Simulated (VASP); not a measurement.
Here is a VASP 6.6.1 calculation.

Contents of INCAR:

```
SYSTEM = MgAl2Ge2
PREC = Accurate
ENCUT = 520
EDIFF = 1E-6
ISMEAR = 1
SIGMA = 0.02
LREAL = .False.
LASPH = .True.
NELM = 60
ALGO = Normal
ISIF = 2
LWAVE = .False.
LCHARG = .False.
GGA = PS
NBANDS = 26
```

Contents of KPOINTS:

```
regular mesh
0
Gamma
  5 5 3
  0 0 0
```

Contents of POSCAR:

```
MgAl2Ge2
1.0
    4.0904949408      0.0000000000      0.0000000000
   -2.0452474704      3.5424725328      0.0000000000
    0.0000000000      0.0000000000      6.8058051529
Mg Al Ge
1 2 2
Direct
    0.0000000000      0.0000000000      0.0000000000
    0.6666666667      0.3333333333      0.3705218874
    0.3333333333      0.6666666667      0.6294781126
    0.6666666667      0.3333333333      0.7610872160
    0.3333333333      0.6666666667      0.2389127840
```

Potentials or basis: VASP PAW PBE potentials, release 64 (Mg, Al, Ge_d).

Command:

```sh
$ cat potpaw_PBE.64/Mg/POTCAR potpaw_PBE.64/Al/POTCAR potpaw_PBE.64/Ge_d/POTCAR > POTCAR
$ mpirun -np 1 vasp_std > vasp.out
```

**Question.** What does it give for the band gap on the k mesh?

**Answer.** Zero (bands 18 and 19 overlap by 0.42 eV).

**Question.** What does it give for the pressure?

**Answer.** 0.0 GPa.

Forces in eV/Å, atoms in the order of the input:
```
Mg   0.000  0.000  0.000
Al   0.000  0.000 -0.003
Al   0.000  0.000  0.003
Ge   0.000  0.000  0.002
Ge   0.000  0.000 -0.002
```

Caveat: the PAW data sets were made with another functional, which shifts forces and pressure a little.

The PBEsol single point behind this (5 atoms in its input) took 51 s of wall time on one MPI rank of Intel Xeon 8259CL. The host was shared, so the time is rough.
